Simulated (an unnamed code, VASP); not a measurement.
# SbAs: VASP beside the unnamed code

One calculation is typed for both programs; each brings its own data sets and cutoff. How far apart do they land? The cell comes out of the VASP series on this material, whose earlier steps may have relaxed, scaled or displaced it; both programs get it as it stands.

Program: the unnamed code. Level of theory: plane waves, with VASP 6.6.1 beside it; band structure at LDA and band structure at LDA, spin-orbit coupling. Results are calculated unless marked as measured.

## 1. The structure

Symmetry: R-3m, No. 166, trigonal system. Conventional cell: a = 4.026 Å, b = 4.026 Å, c = 10.837 Å, α = 90.00°, β = 90.00°, γ = 120.00°. Nearest to Sb lie 6 As at 2.94 Å. Nearest to As lie 6 Sb at 2.94 Å. Farther neighbours are not listed.

## 2. VASP: band structure, LDA

Levels along a path test the potential and the projectors away from the mesh points.

Lines of VASP's logs that name or quote its potential files are left out.

INCAR

```
SYSTEM = SbAs
PREC = Accurate
ENCUT = 400
EDIFF = 1E-06
NELM = 100
ISMEAR = 0
SIGMA = 0.02
LREAL = .FALSE.
ALGO = Normal
GGA = CA
NBANDS = 17
LORBIT = 11
LWAVE = .FALSE.
LCHARG = .FALSE.
KPAR = 4
ISIF = 2
```

POSCAR

```
SbAs
1.0
    2.0127501600      1.1620618460      3.6123330000
   -2.0127501600      1.1620618460      3.6123330000
    0.0000000000     -2.3241236930      3.6123330000
Sb As
1 1
Direct
    0.5000000000      0.5000000000      0.5000000000
    0.0000000000      0.0000000000      0.0000000000
```

KPOINTS

```
Automatic mesh
0
Gamma
12 12 12
0 0 0
```

KPOINTS_OPT

```
Line mode
24
Line-mode
Reciprocal
  0.00000000   0.00000000   0.00000000 GAMMA
  0.50000000   0.00000000   0.00000000 L

  0.50000000   0.00000000   0.00000000 L
  0.50000000   0.23565754  -0.23565754 B1

  0.76434246   0.50000000   0.23565754 B
  0.50000000   0.50000000   0.50000000 Z

  0.50000000   0.50000000   0.50000000 Z
  0.00000000   0.00000000   0.00000000 GAMMA

  0.00000000   0.00000000   0.00000000 GAMMA
  0.36782877   0.00000000  -0.36782877 X

  0.63217123   0.36782877   0.00000000 Q
  0.50000000   0.50000000   0.00000000 F

  0.50000000   0.50000000   0.00000000 F
  0.63217123   0.63217123   0.23565754 P1

  0.63217123   0.63217123   0.23565754 P1
  0.50000000   0.50000000   0.50000000 Z

  0.50000000   0.00000000   0.00000000 L
  0.76434246   0.36782877   0.36782877 P
```

PAW data sets: Sb and As (LDA family, release 64).

On the command line:

```sh
$ mpirun -np 4 vasp_std
```

Numbers of over 12 decimals in the logs are rounded to 6 here.

What it wrote:

```text
[banner, memory and clock lines left out]
running    4 mpi-ranks, on    1 nodes
 distrk:  each k-point on    1 cores,    4 groups
 distr:  one band on    1 cores,    1 groups

 POSCAR found type information on POSCAR SbAs
 POSCAR found :  2 types and       2 ions
 LDA part: xc-table for (Slater(with rela. corr.)+CA(PZ))
 , standard interpolation
 POSCAR, INCAR and KPOINTS ok, starting setup
 FFT: planning ... GRIDC
 FFT: planning ... GRID_SOFT
 FFT: planning ... GRID
 WAVECAR not read
 entering main loop
       N       E                     dE             d eps       ncg     rms          rms(c)
DAV:   1     0.175570983483E+02    0.17557E+02   -0.31297E+03  6426   0.387E+02
DAV:   2    -0.900863416625E+01   -0.26566E+02   -0.25480E+02  8681   0.780E+01
DAV:   3    -0.101339035161E+02   -0.11253E+01   -0.11186E+01  7543   0.143E+01
DAV:   4    -0.101406881557E+02   -0.67846E-02   -0.67839E-02  8134   0.142E+00
DAV:   5    -0.101407515165E+02   -0.63361E-04   -0.63360E-04  7907   0.138E-01    0.291E+00
DAV:   6    -0.100628913643E+02    0.77860E-01   -0.34834E-01  7154   0.131E+00    0.170E+00
DAV:   7    -0.100612501687E+02    0.16412E-02   -0.14629E-02  7880   0.491E-01    0.784E-01
DAV:   8    -0.100598942939E+02    0.13559E-02   -0.15979E-03  7012   0.139E-01    0.688E-02
DAV:   9    -0.100598343190E+02    0.59975E-04   -0.39268E-04  7324   0.525E-02    0.390E-02
DAV:  10    -0.100598345762E+02   -0.25721E-06   -0.45340E-05  6899   0.243E-02    0.350E-03
DAV:  11    -0.100598343867E+02    0.18943E-06   -0.32222E-06  7118   0.702E-03
   1 F= -.10059834E+02 E0= -.10059750E+02  d E =-.168772E-03
 Start KPOINTS_OPT (optional k-point list driver)
k-point batch [1-189\216]
       N       E                     dE             ncg
DAV:   1     0.674915897464E+04   -0.37341E+05     6426
DAV:   2     0.180906717680E+04   -0.49401E+04     8747
DAV:   3     0.159276771846E+04   -0.21630E+03     7713
DAV:   4     0.159145487583E+04   -0.13128E+01     8100
DAV:   5     0.159144273514E+04   -0.12141E-01     8167
DAV:   6     0.159144255788E+04   -0.17726E-03     8104
DAV:   7     0.159144255501E+04   -0.28720E-05     6702
DAV:   8     0.159144255467E+04   -0.33330E-06     5557
k-point batch [190-216\216]
       N       E                     dE             ncg
DAV:   1     0.413744970409E+05   -0.65436E+04      918
DAV:   2     0.406721999000E+05   -0.70230E+03     1285
DAV:   3     0.406416006215E+05   -0.30599E+02     1044
DAV:   4     0.406414074175E+05   -0.19320E+00     1180
DAV:   5     0.406414054760E+05   -0.19415E-02     1065
DAV:   6     0.406414054465E+05   -0.29509E-04     1187
DAV:   7     0.406414054460E+05   -0.48496E-06      882
```

From OUTCAR (step 2):

```text
ion  position               nearest neighbor table
   1  0.500  0.500  0.500-   2 2.94   2 2.94   2 2.94   2 2.94   2 2.94   2 2.94
   2  0.000  0.000  0.000-   1 2.94   1 2.94   1 2.94   1 2.94   1 2.94   1 2.94

  LATTYP: Found a trigonal (rhomboedric) cell.
 ALAT       =     4.2954045960
 COS(alpha) =     0.5608614332

 Subroutine GETGRP returns: Found 12 space group operations
 (whereof 12 operations were pure point group operations)

The static configuration has the point symmetry D_3d.

 Found    189 irreducible k-points:

   k-points           NKPTS =    189   k-points in BZ     NKDIM =    189   number of bands    NBANDS=     17

   dimension x,y,z NGX =    28 NGY =   28 NGZ =   28
   dimension x,y,z NGXF=    56 NGYF=   56 NGZF=   56

   ENCUT  =  400.0 eV  29.40 Ry    5.42 a.u.   7.00  7.00  7.00*2*pi/ulx,y,z

   NELECT =      10.0000    total number of electrons

 k-points in reciprocal lattice and weights: Automatic mesh
   0.00000000  0.00000000  0.00000000       0.001
   0.08333333 -0.00000000  0.00000000       0.003
   0.16666667 -0.00000000  0.00000000       0.003
   0.25000000 -0.00000000  0.00000000       0.003
   0.33333333 -0.00000000 -0.00000000       0.003
   0.41666667 -0.00000000  0.00000000       0.003
   0.50000000 -0.00000000  0.00000000       0.002
   0.08333333  0.08333333  0.00000000       0.003
   0.16666667  0.08333333  0.00000000       0.007
[...]
-0.41666667  0.50000000  0.41666667       0.003
   0.50000000  0.50000000  0.50000000       0.001

 average (electrostatic) potential at core
       1 -87.5895       2 -51.8241

 E-fermi :   6.2796

 k-point     1 :       0.0000    0.0000    0.0000
  band No.  band energies     occupation
      1      -7.0706      2.00000
      2       1.0350      2.00000
      3       3.8533      2.00000
      4       5.0297      2.00000
      5       5.0297      2.00000
      6       9.8018      0.00000
      7       9.8018      0.00000
      8      10.2348      0.00000
      9      11.0509      0.00000
     10      12.1677      0.00000
    ...

 k-point     2 :       0.0833   -0.0000    0.0000
  band No.  band energies     occupation
      1      -6.9875      2.00000
      2       0.7404      2.00000
      3       3.9332      2.00000
      4       5.0267      2.00000
      5       5.0775      2.00000
      6       9.4268      0.00000
      7       9.4390      0.00000
      8       9.8255      0.00000
      9      11.2767      0.00000
     10      11.9444      0.00000
    ...

 k-point     3 :       0.1667   -0.0000    0.0000
  band No.  band energies     occupation
      1      -6.7400      2.00000
      2       0.0004      2.00000
      3       4.0821      2.00000
      4       5.0312      2.00000
      5       5.2191      2.00000
      6       8.5788      0.00000
      7       8.6667      0.00000
      8       9.0389      0.00000
      9      11.7075      0.00000
     10      11.9597      0.00000
    ...

  Total       -1.2779240     -1.2779240     -2.4296155      0.0000000      0.0000000      0.0000000
  in kB      -40.3884773    -40.3884773    -76.7874054      0.0000000      0.0000000      0.0000000
  external PRESSURE =     -52.5214533 kB  Pullay stress =       0.0000000 kB

  energy-cutoff  :      400.00
  volume of cell :       50.69
      direct lattice vectors                 reciprocal lattice vectors
     2.012750160  1.162061846  3.612333000     0.248416326  0.143423233  0.092276469
    -2.012750160  1.162061846  3.612333000    -0.248416326  0.143423233  0.092276469
     0.000000000 -2.324123693  3.612333000     0.000000000 -0.286846466  0.092276469

 POSITION                                       TOTAL-FORCE (eV/Angst)
 -----------------------------------------------------------------------------------
      0.00000     -0.00000      5.41850         0.000000      0.000000      0.000000
      0.00000      0.00000      0.00000        -0.000000     -0.000000     -0.000000
 -----------------------------------------------------------------------------------
    total drift:                                0.000000      0.000000      0.000000

  FREE ENERGIE OF THE ION-ELECTRON SYSTEM (eV)
  ---------------------------------------------------
  free  energy   TOTEN  =       -10.0598343867 eV

  energy  without entropy=      -10.0596656144  energy(sigma->0) =      -10.05975000

 total charge
# of ion       s       p       d       tot
------------------------------------------
    1        1.244   1.057   0.047   2.348
    2        1.302   1.352   0.033   2.688
--------------------------------------------------
tot          2.546   2.409   0.080   5.036

[... 3 further parts left out ...]
```

The run ends at a pressure of -5.25 GPa.

## 3. The unnamed code: band structure, LDA

The unnamed code runs on its default PAW (the set named soft_2) files.

The same cell, functional (in two slightly different forms), mesh and smearing now go to the unnamed code, which takes its cutoff from its data sets.

input.yaml

```yaml
crystal:
  lattice:
    - [2.01275016, 1.162061846, 3.612333]
    - [-2.01275016, 1.162061846, 3.612333]
    - [0.0, -2.324123693, 3.612333]
  atoms:
    - { symbol: Sb, position: [0.5, 0.5, 0.5] }
    - { symbol: As, position: [0.0, 0.0, 0.0] }
hamiltonian:
  xc: lda
  pseudopotentials: { kind: paw }
kpoints:
  mp_grid: { grid: [12, 12, 12] }
  band_path:
    path:
      - [0.0, 0.0, 0.0]
      - [0.15217, 0.0, 0.0]
      - [0.30435, 0.0, 0.0]
      - [0.47826, 0.0, 0.0]
      - [0.5, 0.05123, -0.05123]
      - [0.5, 0.1332, -0.1332]
      - [0.5, 0.20492, -0.20492]
      - [0.72986, 0.5, 0.27014]
      - [0.63792, 0.5, 0.36208]
      - [0.55747, 0.5, 0.44253]
      - [0.45652, 0.45652, 0.45652]
      - [0.30435, 0.30435, 0.30435]
      - [0.15217, 0.15217, 0.15217]
      - [0.0, 0.0, 0.0]
      - [0.11195, 0.0, -0.11195]
      - [0.23989, 0.0, -0.23989]
      - [0.35184, 0.0, -0.35184]
      - [0.59769, 0.40231, 0.0]
      - [0.55747, 0.44253, 0.0]
      - [0.51724, 0.48276, 0.0]
      - [0.52299, 0.52299, 0.04098]
      - [0.56321, 0.56321, 0.11271]
      - [0.60918, 0.60918, 0.19467]
      - [0.62068, 0.62068, 0.25864]
      - [0.58045, 0.58045, 0.3391]
      - [0.53448, 0.53448, 0.43104]
      - [0.5, 0.0, 0.0]
      - [0.59195, 0.12794, 0.12794]
      - [0.6724, 0.23989, 0.23989]
      - [0.76434, 0.36783, 0.36783]
    npoints: 1
scf:
  occupations: { method: gaussian, width: 0.02 }
  n_extra_bands: 7
output:
  forces: true
  stress: true
  eigenvalues: true
```

On the command line:

```sh
$ dft run input.yaml --threads 2 --pin off --max-ram 4608MiB --backend cpu --events-out ev --progress --plain --runs-dir out
```

What it wrote:

```text
scf.n_extra_bands = 7 over 15 filled bands (N_el = 30.0): the run solves 22 bands
Engine: dft, aarch64-unknown-linux-gnu
Pseudopotentials: kind: paw
Pseudopotential: Sb, paw, valence charge 15, recommended cutoff 420 eV (normal), Sb.paw
Pseudopotential: As, paw, valence charge 15, recommended cutoff 420 eV (normal), As.paw
Functional definition: SPW92
  exchange = slater_x
  correlation = pw_c
Crystal: 2 atoms, lattice volume = 50.694 Å³
Basis set: ecut = 420 eV, 1003 PW (Γ)
Bands: 22, of which v1, the nominal top of the filled ones, is band 15 counted from 1 (14 counted from 0)
Symmetry: 12 space group operations
Space group: R-3m (ITA 166), of the structure as read, at distance tolerance 3.7e-5 Å
k-points: 189 of 1728
Non-local potential: Sb, projectors of the file, l = 0: 2, l = 1: 2, l = 2: 2, l = 3: 2
Non-local potential: As, projectors of the file, l = 0: 2, l = 1: 2, l = 2: 3, l = 3: 1
PAW form: soft (Blöchl's): semilocal exchange-correlation on the pseudo side does not see the compensation charge
PAW frozen core: Sb, regenerated for the run's functional, and the local potential with it (the file was generated under x = pbe(κ = 0.804, μ = 0.219515), c = pbe(β = 0.066725))
PAW frozen core: As, regenerated for the run's functional, and the local potential with it (the file was generated under x = pbe(κ = 0.804, μ = 0.219515), c = pbe(β = 0.066725))
PAW one-centre angular grid: Sb, 590 points (default); XC on 64 Gauss nodes
PAW one-centre angular grid: As, 590 points (default); XC on 64 Gauss nodes
Initial density: superposition of atomic densities (neutral atoms: chi_scale 0, normalization atom), corrected by the library's trained network
Initial wavefunctions: pseudopotential atomic-orbital guess
Functional: x = slater, c = lda
SCF iter   1: F=—  HF=-11109.334935 eV  |F-HF|=—  |Δ(HF+E_count)|=         —  Δρ=5.47e-3  dr2=9.54e-3  ethr=1.77e-3  ⟨swp⟩=6.5  Hψ=21306  notcnv=0  defer=1
preconditioner: auto → Kerker (q_TF=auto, 2.500 Å⁻¹)  [metal: Δε(μ)=0.007 eV  Ē_g=11.828 eV  σ=0.020 eV  W_gap=0.18  n_scr=14 (ndim 8)  ℏωp=16.5 eV  f_vac=0.001  D(μ)=0.87/eV (n_scr^D=2)]
SCF iter   2: F=—  HF=-11109.330853 eV  |F-HF|=—  |Δ(HF+E_count)|=   4.08e-3  Δρ=3.30e-3  dr2=3.06e-3  ethr=3.18e-5  ⟨swp⟩=2.0  Hψ=7054  notcnv=0  defer=443
preconditioner: auto → none  [insulator: Δε(μ)=0.019 eV  Ē_g=11.827 eV  σ=0.020 eV  W_gap=0.50  n_scr=14 (ndim 8)  ℏωp=16.5 eV  f_vac=0.001  D(μ)=0.82/eV (n_scr^D=0)  ε∞_Penn≈2.9]
SCF iter   3: F=—  HF=-11109.329969 eV  |F-HF|=—  |Δ(HF+E_count)|=   8.84e-4  Δρ=9.17e-4  dr2=9.03e-4  ethr=1.02e-5  ⟨swp⟩=2.0  Hψ=6470  notcnv=0  defer=443
SCF iter   4: F=—  HF=-11109.329679 eV  |F-HF|=—  |Δ(HF+E_count)|=   2.89e-4  Δρ=2.66e-4  dr2=3.96e-5  ethr=3.01e-6  ⟨swp⟩=2.9  Hψ=6813  notcnv=0  defer=443
SCF iter   5: F=—  HF=-11109.329671 eV  |F-HF|=—  |Δ(HF+E_count)|=   7.65e-6  Δρ=1.94e-4  dr2=1.20e-5  ethr=1.32e-7  ⟨swp⟩=2.0  Hψ=5596  notcnv=0  defer=443
SCF iter   6: F=—  HF=-11109.329663 eV  |F-HF|=—  |Δ(HF+E_count)|=   8.22e-6  Δρ=4.35e-5  dr2=6.05e-7  ethr=3.98e-8  ⟨swp⟩=2.0  Hψ=5637  notcnv=0  defer=443
SCF iter   7: F=-11109.329663 eV  HF=-11109.329663 eV  |F-HF|=2.73e-9  |Δ(HF+E_count)|=   4.41e-7  Δρ=1.80e-6  dr2=8.87e-10  ethr=3.33e-10  ⟨swp⟩=9.2  Hψ=21025  notcnv=0
SCF 1 converged in 7 iterations: F = -11109.329663 eV  dr2 = 8.87e-10
  greatest PAW one-centre occupation: 0.999 electrons in one spin orbital (limit 2), on the As atom at site 1 (counted from 0), in its partial waves of l = 2
NSCF: frozen V_eff on 30 k-points
SCF converged after 7 iterations
Free energy (F): -11109.329663 eV
Harris-Foulkes:  -11109.329663 eV  (|F-HF|=2.73e-9)
Internal energy: -11109.329513 eV  (E = F + TS)
E sigma→0 (E₀):  -11109.329588 eV
Entropy (-TS):   -0.000150 eV (-0.075 meV/atom)
Fermi energy:    9.961999 eV
--- Per-component energies (eV) ---
  E_band       = -404.847888
  E_kinetic    = 310.101235
  E_local      = -3217.930727  (includes V_loc(G=0)·N_el)
  E_nonlocal   = -299.749701
  E_hartree    = 1622.767918
  E_xc         = -216.577378
  E_vxc        = -176.505749  (∫ρ·V_xc dr)
  E_paw        = -6179.022319  (= ΣΔE_a)
  E_vpaw       = -266.299462  (= ΣTr[D̂ρ^β])
  E_aug_tail   = 0.000008  (compensation charges beyond the density's cutoff)
  E_ewald      = -3131.552603
  E_core_change = 2.634054  (= ΣΔE_core)
  E_smearing   = -0.000150  (= −TS)
  E_closure    = -0.000000  (closes the sum)
  Σ components = -11109.329663   (vs F -11109.329663, Δ=0.00e0)
--- Forces (eV/Å), atoms counted from 1 ---
  atom   1  Sb    -0.00000000     0.00000000    -0.00000000
  atom   2  As    -0.00000000     0.00000000     0.00000000
  max |Σ_I F_I| component: 1.67e-29 eV/Å
--- Stress (GPa, compression-positive) ---
       -4.153173       0.000000      -0.000000
       -0.000000      -4.153173       0.000000
        0.000000       0.000000      -7.822219
  P = ⅓ Tr σ = -5.3762 GPa (-53.762 kbar)
--- Band table (eV; the first three rows and the last of 189) ---
  k-point 0: bands = [... 11 lower, 4.6565, 7.5454, 8.7203, 8.7203, 13.4848, 13.4848, 13.9181, 14.8221, ... 3 higher]
  k-point 1: bands = [... 11 lower, 4.3674, 7.6244, 8.7174, 8.7646, 13.1103, 13.1266, 13.5136, 15.0516, ... 3 higher]
  k-point 2: bands = [... 11 lower, 3.6374, 7.7736, 8.7222, 8.8989, 12.2644, 12.3576, 12.7250, 15.4851, ... 3 higher]
  k-point 188: bands = [... 11 lower, -0.2887, 9.5246, 9.5246, 10.3124, 10.3124, 10.3614, 11.1670, 18.5478, ... 3 higher]
```

It took 7.6 s on 2 threads of Arm Neoverse V1, shared host; peak memory 0.51 GiB; 15 s of CPU time.

Reading the cycles: dr2 is the Hartree energy of the density residual (eV), the measure of convergence; HF is the Harris–Foulkes estimate of the energy, which meets the free energy F at convergence.

## 4. Differences

Known differences besides the PAW data sets themselves: the two LDA forms differ slightly; the data sets hold 30 valence electrons in the unnamed code (default PAW (the set named soft_2) files) and 10 in VASP; the cutoff is 420 eV in the unnamed code and 400 eV in VASP; the unnamed code makes its cores anew for this functional, VASP keeps those of its LDA data sets. Total energies have different zeros and are not compared.

The two programs side by side:

```csv
quantity,unnamed code,VASP,difference
pressure (GPa),-5.38,-5.25,-0.12
```

Levels from 3 eV below to 2 eV above the Fermi level differ by 8 meV r.m.s. and 19 meV at most; each VASP level is matched to the nearest of the unnamed code, which flatters the figure a little. The unnamed code's pressure holds a Pulay correction of 0.04 GPa; VASP's holds none.

## 5. Further runs

An all-electron run, which needs no data sets, serves as referee.

```csv
run,r.m.s. difference of levels near the Fermi level (meV)
as above,8.0
The unnamed code's all-electron LAPW method,7.3
```

The further unnamed-code run took 34 s on 2 threads of Arm Neoverse V1, shared host.

(Part 1 of 2 ends here.)

[Lines on the potential files, build, host, timing and source positions are cut from VASP's logs without a mark.]

[Logs are printed without paths, hosts, clocks, repeated set-up lines and the standing remarks that a program may print on its own settings, such as how far it seeks lower states.]

[Hosts, paths, dates, database ids (printed as entryN), source tags and the programs' standing remarks are cut or masked in the printed files.]
